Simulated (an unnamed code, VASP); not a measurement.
# Ra (Im-3m): VASP beside the unnamed code

Aim: how closely do two programs agree when they are given the same cell, functional and k mesh? The two relaxations start from unlike cells of this crystal (the structure described is the unnamed code's start), so only their ends are compared.

Main program and level: unnamed code; plane waves, with VASP 6.6.1 beside it; r2SCAN.

## (1) Set-up

The structure is cubic, space group Im-3m (No. 229). Conventional cell: a = 5.148 Å, b = 5.148 Å, c = 5.148 Å, α = 90.00°, β = 90.00°, γ = 90.00°. Nearest to Ra lie 8 Ra at 4.46 Å.

## (2) VASP: relaxation of cell and atoms, r2SCAN

The relaxed volume is the usual yardstick between codes: in a stiff, nearly cubic crystal its relative difference is about their pressure difference at one cell divided by the bulk modulus.

Lines of VASP's logs that name or quote its potential files are left out.

INCAR reads:

```
SYSTEM = Ra
PREC = Accurate
ENCUT = 550
EDIFF = 1E-07
NELM = 120
ISMEAR = -1
SIGMA = 0.05
LREAL = .FALSE.
ALGO = Normal
METAGGA = R2SCAN
LASPH = .TRUE.
NBANDS = 11
LORBIT = 11
LWAVE = .FALSE.
LCHARG = .FALSE.
ISIF = 3
IBRION = 2
NSW = 80
EDIFFG = -0.005
GGA_COMPAT = .FALSE.
NELMIN = 4
LMIXTAU = .TRUE.
```

POSCAR reads:

```
Ra
1.0
   -2.6263465515      2.6263465515      2.6263465515
    2.6263465515     -2.6263465515      2.6263465515
    2.6263465515      2.6263465515     -2.6263465515
Ra
1
Direct
    0.0000000000      0.0000000000      0.0000000000
```

KPOINTS reads:

```
Automatic mesh
0
Gamma
11 11 11
0 0 0
```

The projector-augmented-wave data sets are Ra_sv (PBE family, release 64).

Started as:

```
$ mpirun -np 1 vasp_std
```

Numbers of over 12 decimals in the logs are rounded to 6 here.

Output:

```text
[banner, memory and clock lines left out]
running    1 mpi-ranks, on    1 nodes
 distrk:  each k-point on    1 cores,    1 groups
 distr:  one band on    1 cores,    1 groups

 POSCAR found type information on POSCAR Ra
 POSCAR found :  1 types and       1 ions
|                                                                             |
|               ----> ADVICE to this user running VASP <----                  |
|                                                                             |
|     You enforced a specific xc type in the INCAR file but a different       |
|     [... a line on the potential file left out ...]
|     I HOPE YOU KNOW WHAT YOU ARE DOING!                                     |
|                                                                             |

 LDA part: xc-table for (None), standard interpolation
 POSCAR, INCAR and KPOINTS ok, starting setup
 FFT: planning ... GRIDC
 FFT: planning ... GRID_SOFT
 FFT: planning ... GRID
 WAVECAR not read
 entering main loop
       N       E                     dE             d eps       ncg     rms          rms(c)
DAV:   1     0.819876784080E+01    0.81988E+01   -0.40593E+03  1232   0.789E+02
DAV:   2    -0.601141660280E+02   -0.68313E+02   -0.66886E+02  1535   0.158E+02
DAV:   3    -0.667970374599E+02   -0.66829E+01   -0.66614E+01  1618   0.520E+01
DAV:   4    -0.669636736570E+02   -0.16664E+00   -0.16650E+00  1721   0.107E+01
DAV:   5    -0.669744246633E+02   -0.10751E-01   -0.10750E-01  1961   0.207E+00    0.519E+00
DAV:   6    -0.640459965602E+02    0.29284E+01   -0.36208E-01  1349   0.491E+00    0.296E+00
DAV:   7    -0.643013038421E+02   -0.25531E+00   -0.11181E+00  1322   0.623E+00    0.126E+00
DAV:   8    -0.644103081800E+02   -0.10900E+00   -0.17754E-02  1563   0.121E+00    0.158E+00
DAV:   9    -0.642924745186E+02    0.11783E+00   -0.12795E-02  1738   0.956E-01    0.111E+00
DAV:  10    -0.644788785351E+02   -0.18640E+00   -0.39829E-02  1498   0.177E+00    0.504E-01
DAV:  11    -0.645110746479E+02   -0.32196E-01   -0.75756E-02  1362   0.267E+00    0.918E-01
DAV:  12    -0.645222950191E+02   -0.11220E-01   -0.76996E-03  1878   0.577E-01    0.106E+00
DAV:  13    -0.644448466323E+02    0.77448E-01   -0.61887E-02  1247   0.240E+00    0.844E-01
DAV:  14    -0.644604511514E+02   -0.15605E-01   -0.48317E-03  1364   0.521E-01    0.928E-01
[...]
DAV:  27    -0.644739630914E+02    0.34446E-04   -0.25315E-05  1271   0.394E-02    0.914E-03
DAV:  28    -0.644739680577E+02   -0.49663E-05   -0.27627E-06  1340   0.155E-02    0.121E-02
DAV:  29    -0.644739651978E+02    0.28599E-05   -0.19376E-06  1292   0.149E-02    0.711E-03
DAV:  30    -0.644739637354E+02    0.14623E-05   -0.22882E-06  1274   0.221E-02    0.342E-03
DAV:  31    -0.644739634141E+02    0.32138E-06   -0.13793E-06  1274   0.123E-02    0.236E-03
DAV:  32    -0.644739628178E+02    0.59625E-06   -0.13772E-06  1339   0.115E-02    0.218E-03
DAV:  33    -0.644739630340E+02   -0.21616E-06   -0.67449E-07  1298   0.838E-03    0.143E-03
DAV:  34    -0.644739631012E+02   -0.67288E-07   -0.45441E-07  1321   0.739E-03
   1 F= -.64473963E+02 E0= -.64470310E+02  d E =-.644740E+02
 curvature:   0.00 expect dE= 0.000E+00 dE for cont linesearch  0.000E+00
 trial: gam= 0.00000 g(F)=  0.938E-63 g(S)=  0.905E-05 ort = 0.000E+00 (trialstep = 0.100E+01)
 search vector abs. value=  0.905E-05
 bond charge predicted
       N       E                     dE             d eps       ncg     rms          rms(c)
DAV:   1    -0.644740189286E+02   -0.55895E-04   -0.14635E-03  1352   0.217E-01    0.544E-02
DAV:   2    -0.644739815406E+02    0.37388E-04   -0.10088E-04  1736   0.665E-02    0.219E-02
DAV:   3    -0.644739638168E+02    0.17724E-04   -0.54807E-05  1410   0.456E-02    0.267E-02
DAV:   4    -0.644739677454E+02   -0.39287E-05   -0.74058E-06  1569   0.234E-02    0.244E-02
DAV:   5    -0.644739534940E+02    0.14251E-04   -0.32485E-05  1273   0.517E-02    0.131E-02
DAV:   6    -0.644739693573E+02   -0.15863E-04   -0.45364E-05  1256   0.598E-02    0.598E-03
DAV:   7    -0.644739695120E+02   -0.15470E-06   -0.11996E-06  1984   0.584E-03    0.227E-03
DAV:   8    -0.644739694961E+02    0.15865E-07   -0.54746E-08   937   0.224E-03
   2 F= -.64473969E+02 E0= -.64470328E+02  d E =-.639487E-05
 trial-energy change:   -0.000006  1 .order   -0.000006   -0.000009   -0.000003
 step:   1.5791(harm=  1.5791)  dis= 0.00000  next Energy=   -64.473970 (dE=-0.715E-05)
 reached required accuracy - stopping structural energy minimisation
```

From OUTCAR (step 2):

```text
ion  position               nearest neighbor table
   1  0.000  0.000  0.000-

  LATTYP: Found a body centered cubic cell.
 ALAT       =     5.2526931030

 Subroutine GETGRP returns: Found 48 space group operations
 (whereof 48 operations were pure point group operations)

The static configuration has the point symmetry O_h .

 Found     56 irreducible k-points:

   k-points           NKPTS =     56   k-points in BZ     NKDIM =     56   number of bands    NBANDS=     11

   dimension x,y,z NGX =    36 NGY =   36 NGZ =   36
   dimension x,y,z NGXF=    72 NGYF=   72 NGZF=   72

   ENCUT  =  550.0 eV  40.42 Ry    6.36 a.u.   8.70  8.70  8.70*2*pi/ulx,y,z

   NELECT =      10.0000    total number of electrons

 k-points in reciprocal lattice and weights: Automatic mesh
   0.00000000  0.00000000  0.00000000       0.001
   0.09090909  0.00000000  0.00000000       0.009
   0.18181818  0.00000000  0.00000000       0.009
   0.27272727  0.00000000  0.00000000       0.009
   0.36363636  0.00000000  0.00000000       0.009
   0.45454545  0.00000000  0.00000000       0.009
   0.09090909  0.09090909  0.00000000       0.018
   0.18181818  0.09090909  0.00000000       0.036
   0.27272727  0.09090909 -0.00000000       0.036
[...]
-0.45454545 -0.45454545  0.36363636       0.006
  -0.45454545  0.45454545  0.45454545       0.005

 average (electrostatic) potential at core
       1 -65.6917

 E-fermi :   2.6784

 k-point     1 :       0.0000    0.0000    0.0000
  band No.  band energies     occupation
      1     -29.2871      2.00000
      2     -10.3679      2.00000
      3     -10.3679      2.00000
      4     -10.3679      2.00000
      5      -0.5777      2.00000
      6       5.0620      0.00000
      7       5.0620      0.00000
      8       5.0620      0.00000
      9       6.4523      0.00000
     10       6.4523      0.00000
    ...

 k-point     2 :       0.0909    0.0000    0.0000
  band No.  band energies     occupation
      1     -29.2851      2.00000
      2     -10.4134      2.00000
      3     -10.3811      2.00000
      4     -10.3684      2.00000
      5      -0.4084      2.00000
      6       4.8814      0.00000
      7       4.9125      0.00000
      8       5.2155      0.00000
      9       6.1125      0.00000
     10       6.3541      0.00000
    ...

 k-point     3 :       0.1818    0.0000    0.0000
  band No.  band energies     occupation
      1     -29.2798      2.00000
      2     -10.5312      2.00000
      3     -10.4161      2.00000
      4     -10.3697      2.00000
      5       0.0610      2.00000
      6       4.4085      0.00000
      7       4.5072      0.00000
      8       5.6670      0.00000
      9       6.0365      0.00000
     10       6.2370      0.00000
    ...

  Total       -0.0029002     -0.0029002     -0.0029002      0.0000000      0.0000000      0.0000000
  in kB       -0.0641982     -0.0641982     -0.0641982      0.0000000      0.0000000      0.0000000
  external PRESSURE =      -0.0641982 kB  Pullay stress =       0.0000000 kB

  energy-cutoff  :      550.00
  volume of cell :       72.38
      direct lattice vectors                 reciprocal lattice vectors
    -2.625344574  2.625344574  2.625344574     0.000000000  0.190451191  0.190451191
     2.625344574 -2.625344574  2.625344574     0.190451191  0.000000000  0.190451191
     2.625344574  2.625344574 -2.625344574     0.190451191  0.190451191  0.000000000

 POSITION                                       TOTAL-FORCE (eV/Angst)
 -----------------------------------------------------------------------------------
      0.00000      0.00000      0.00000         0.000000     -0.000000      0.000000
 -----------------------------------------------------------------------------------
    total drift:                               -0.000000      0.000000      0.000000

  FREE ENERGIE OF THE ION-ELECTRON SYSTEM (eV)
  ---------------------------------------------------
  free  energy   TOTEN  =       -64.4739694961 eV

  energy  without entropy=      -64.4666856203  energy(sigma->0) =      -64.47032756

 reached required accuracy - stopping structural energy minimisation

 total charge
# of ion       s       p       d       f       tot
--------------------------------------------------
    1        2.075   5.247   0.155   0.002   7.480

[... 3 further parts left out ...]
```

## (3) the unnamed code: relaxation of cell and atoms, r2SCAN

The unnamed code runs on its default PAW (the set named soft_2) files.

Its own start cell and the same functional, mesh and smearing now go to the unnamed code.

input.yaml reads:

```yaml
crystal:
  lattice:
    - [-2.574, 2.574, 2.574]
    - [2.574, -2.574, 2.574]
    - [2.574, 2.574, -2.574]
  atoms:
    - { symbol: Ra, position: [0.0, 0.0, 0.0] }
basis:
  ecutwfc: 500
  xc_grid: 2
hamiltonian:
  xc: r2scan
kpoints:
  mp_grid: { grid: [11, 11, 11] }
scf:
  occupations: { method: fermi_dirac, width: 0.05 }
  max_iter: 150
output:
  forces: true
  stress: true
relax:
  f_tol: 0.01
  max_steps: 60
  cell: {}
checkpoint:
  write: "../r2scan.run"
  compress: false
  write_wavefunctions: false
  write_every: 100000
```

Started as:

```
$ dft run input.yaml --threads 2 --pin off --max-ram 5652MiB --backend cpu --events-out ev --progress --plain --runs-dir out
```

Output:

```text
Warning: basis.ecutwfc = 500 eV is below the records' recommended 540 eV, and the density's cutoff is lower with it unless basis.ecutrho_ratio is high enough to keep the records' density cutoff: compare with a run at a higher cutoff
Engine: dft, aarch64-unknown-linux-gnu
Pseudopotentials: kind: paw
Pseudopotential: Ra, paw, valence charge 20, recommended cutoff 540 eV (normal), Ra.paw
Functional definition: r2SCAN
  parameter k0 = 0.174
  parameter k1 = 0.065
  parameter a1 = 4.9479
  exchange = r2scan_x(k0 = k0, k1 = k1, a1 = a1)
  correlation = r2scan_c
Crystal: 1 atoms, lattice volume = 68.216 Å³
Basis set: ecut = 500 eV, 1745 PW (Γ), exchange–correlation on 80×80×80 points (8 copies of the dense FFT grid, shifted against one another)
Bands: 14, of which v1, the nominal top of the filled ones, is band 10 counted from 1 (9 counted from 0)
Symmetry: 48 space group operations
Space group: Im-3m (ITA 229), of the structure as read, at distance tolerance 4.1e-5 Å
k-points: 56 of 1331
Non-local potential: Ra, projectors of the file, l = 0: 3, l = 1: 3, l = 2: 3, l = 3: 3
PAW form: soft (Blöchl's): semilocal exchange-correlation on the pseudo side does not see the compensation charge
PAW frozen core: Ra, regenerated for the run's functional (the file was generated under x = pbe(κ = 0.804, μ = 0.219515), c = pbe(β = 0.066725))
PAW one-centre angular grid: Ra, 590 points (default); XC on its mesh's 661 points in the sphere
Initial density: superposition of atomic densities (chi_scale 0.1, normalization cell)
Initial wavefunctions: pseudopotential atomic-orbital guess
Functional: x = r2scan, c = r2scan; τ floored in thin density (d = 2e-4 eV/Å³)
iter 1 solved again at ethr=2.37e-4 eV; its pass at ethr=3.10e-3 eV (dr2=4.74e-2 eV) is discarded
SCF iter   1: F=—  HF=-15367.363859 eV  |F-HF|=—  |Δ(HF+E_count)|=         —  Δρ=7.44e-3  dr2=4.72e-2  dr2_τ=1.10e-3  ethr=2.37e-4  ⟨swp⟩=1.0  Hψ=6736  notcnv=0
preconditioner: auto → none  [insulator: Δε(μ)=0.116 eV  Ē_g=3.423 eV  σ=0.050 eV  W_gap=0.52  n_scr=12 (ndim 8)  ℏωp=6.4 eV  f_vac=0.000  D(μ)=0.66/eV (n_scr^D=0)  ε∞_Penn≈4.5]
SCF iter   2: F=—  HF=-15367.415949 eV  |F-HF|=—  |Δ(HF+E_count)|=   5.21e-2  Δρ=3.74e-3  dr2=6.20e-3  dr2_τ=2.48e-4  ethr=2.36e-4  ⟨swp⟩=4.0  Hψ=1749  notcnv=0
SCF iter   3: F=—  HF=-15367.423651 eV  |F-HF|=—  |Δ(HF+E_count)|=   7.70e-3  Δρ=1.29e-3  dr2=7.98e-4  dr2_τ=3.64e-5  ethr=3.10e-5  ⟨swp⟩=2.1  Hψ=1236  notcnv=0
SCF iter   4: F=—  HF=-15367.425032 eV  |F-HF|=—  |Δ(HF+E_count)|=   1.38e-3  Δρ=9.04e-5  dr2=6.41e-6  dr2_τ=1.30e-7  ethr=3.99e-6  ⟨swp⟩=2.0  Hψ=1257  notcnv=0
SCF iter   5: F=—  HF=-15367.425038 eV  |F-HF|=—  |Δ(HF+E_count)|=   6.01e-6  Δρ=9.01e-6  dr2=2.85e-8  dr2_τ=1.23e-9  ethr=5.00e-10  ⟨swp⟩=4.9  Hψ=3828  notcnv=0
SCF iter   6: F=-15367.425038 eV  HF=-15367.425038 eV  |F-HF|=1.50e-9  |Δ(HF+E_count)|=   3.42e-8  Δρ=1.21e-6  dr2=1.07e-9  dr2_τ=3.35e-11  ethr=1.43e-10  ⟨swp⟩=3.0  Hψ=2831  notcnv=0
SCF 1 converged in 6 iterations: F = -15367.425038 eV  dr2 = 1.07e-9
  greatest PAW one-centre occupation: 0.994 electrons in one spin orbital (limit 2), on the Ra atom at site 0 (counted from 0), in its partial waves of l = 2
relax step   1: F+E_penalty+E_count = -15367.42503814 eV  Δ(F+E_penalty+E_count) = +0.000e0 eV  max|allowed force component| = 0.000e0 eV/Å  Δτ_max = 0.0000 Å  P = +0.517 GPa  Ω = 68.216 Å³  (6 SCF iters, dr2 threshold 1.00e-7 eV, accepted)
[...]
relax step   2: F+E_penalty+E_count = -15367.42779561 eV  Δ(F+E_penalty+E_count) = -2.757e-3 eV  max|allowed force component| = 0.000e0 eV/Å  Δτ_max = 0.0000 Å  P = +0.376 GPa  Ω = 69.255 Å³  energy of the carried Pulay correction = -1.303e-4 eV  (4 SCF iters, dr2 threshold 1.00e-7 eV, accepted)
[...]
relax step   3: F+E_penalty+E_count = -15367.43099588 eV  Δ(F+E_penalty+E_count) = -3.200e-3 eV  max|allowed force component| = 0.000e0 eV/Å  Δτ_max = 0.0000 Å  P = +0.024 GPa  Ω = 72.183 Å³  energy of the carried Pulay correction = -4.873e-4 eV  (5 SCF iters, dr2 threshold 1.00e-7 eV, accepted)
[...]
relax step   4: F+E_penalty+E_count = -15367.43153389 eV  Δ(F+E_penalty+E_count) = -5.380e-4 eV  max|allowed force component| = 0.000e0 eV/Å  Δτ_max = 0.0000 Å  P = +0.028 GPa  Ω = 72.183 Å³  stress off target by 2.82e-2 GPa  SCF on the basis re-selected at this cell (its energy is not comparable with the rows above)  (9 SCF iters)
basis re-selected at this cell: Δ(F+E_penalty+E_count) = -5.380e-4 eV, ΔP = +0.004 GPa vs the last step (what re-selecting the basis moved, of the pressure what is left beyond the Pulay correction that the steps carried, after the strain that the cell walked since its last selection, with what the two solves' SCF thresholds leave and, on support functions, any second-order correction that the steps lacked; it is no measure of the basis error at this ecutwfc). This SCF's stress stands 2.82e-2 GPa from its target on what of the cell is left free (relax.cell.stress_tol is 5.00e-2 GPa) and its largest allowed force component is 0.00e0 eV/Å (relax.f_tol is 1.00e-2 eV/Å): [rest of the remark cut]
SCF converged after 9 iterations
Free energy (F): -15367.431534 eV
Harris-Foulkes:  -15367.431534 eV  (|F-HF|=7.28e-12)
Internal energy: -15367.424334 eV  (E = F + TS)
E sigma→0 (E₀):  -15367.427934 eV
Entropy (-TS):   -0.007200 eV (-7.200 meV/atom)
Fermi energy:    7.156242 eV
--- Per-component energies (eV) ---
  E_band       = -666.949419
  E_kinetic    = 321.858221
  E_local      = -3439.030575  (includes V_loc(G=0)·N_el)
  E_nonlocal   = 482.817584
  E_hartree    = 1298.418243
  E_xc         = -584.147124
  E_vxc        = -216.198575  (∫ρ·V_xc dr)
  E_paw        = -11449.832188  (= ΣΔE_a)
  E_vpaw       = -427.057281  (= ΣTr[D̂ρ^β])
  E_aug_tail   = 0.001108  (compensation charges beyond the density's cutoff)
  E_vtau       = 13.823660  (kinetic-family band-sum trace: ∫τ·v_τ [+ j·A + Jᵃ·Aᵃ] dr)
  E_ewald      = -1997.885553
  E_core_change = 0.375950  (= ΣΔE_core)
  E_smearing   = -0.007200  (= −TS)
  E_closure    = 0.000000  (closes the sum)
  Σ components = -15367.431534   (vs F -15367.431534, Δ=0.00e0)
--- Forces (eV/Å), atoms counted from 1 ---
  atom   1  Ra    -0.00000000     0.00000000     0.00000000
  max |Σ_I F_I| component: 2.51e-31 eV/Å
--- Stress (GPa, compression-positive) ---
        0.028238      -0.000000      -0.000000
        0.000000       0.028238       0.000000
       -0.000000      -0.000000       0.028238
  P = ⅓ Tr σ = 0.0282 GPa (0.282 kbar)
--- Relaxed structure (3 steps of the walk, 3 accepted, 1 SCFs on fresh bases) ---
  F+E_penalty+E_count = -15367.43153389 eV   max|allowed force component| = 0.000e0 eV/Å   (the final SCF, on the basis selected at the relaxed cell)
  cell:  # Å, volume = 72.1827 Å³
    - [-2.622957, 2.622957, 2.622957]
    - [2.622957, -2.622957, 2.622957]
    - [2.622957, 2.622957, -2.622957]
  atoms:
    - { symbol: Ra, position: [0.0, 0.0, 0.0] }
```

The job ended after 65 s (2 threads of Arm Neoverse V2, overloaded host).

## (4) Differences

Known differences besides the potentials themselves: VASP keeps PBE cores, the unnamed code makes them for the functional; the data sets hold 20 valence electrons in the unnamed code (on its default PAW (the set named soft_2) files) and 10 in VASP; the cutoff is 500 eV in the unnamed code and 550 eV in VASP; the unnamed code adds a Pulay correction to the stress that steers its cell, VASP none; the unnamed code's log warns that its cutoff lies below the recommended one. Total energies have different zeros and are not compared.

Compared:

```csv
quantity,unnamed code,VASP,difference
volume (Å³),72.18,72.38,-0.27 %
"edge a after relaxation, in the typed setting (Å)",4.543,4.547,-0.09 %
```

## (5) What came out

```
difference in volume (relaxation of cell and atoms, r2SCAN) : -0.27 %
```

In words: The difference in volume is -0.27 % (relaxation of cell and atoms, r2SCAN), within the 1.2 % picked in this series as the mark of a large difference, as far as the stopping tolerances let one tell. The data sets hold unlike numbers of valence electrons (20 in the unnamed code and 10 in VASP), so part of the differences may come from the potentials. 1 further pair of this series is not shown here. Such differences can come from data sets, numerical settings and the points named under the comparisons, not from the functional's error against experiment.

[Lines on the potential files, build, host, timing and source positions are cut from VASP's logs without a mark.]

[Logs are printed without paths, hosts, clocks, repeated set-up lines and the standing remarks that a program may print on its own settings, such as how far it seeks lower states.]

[Hosts, paths, dates, database ids (printed as entryN), source tags and the programs' standing remarks are cut or masked in the printed files.]

[VASP runs that did not converge can be left out without a line of their own.]
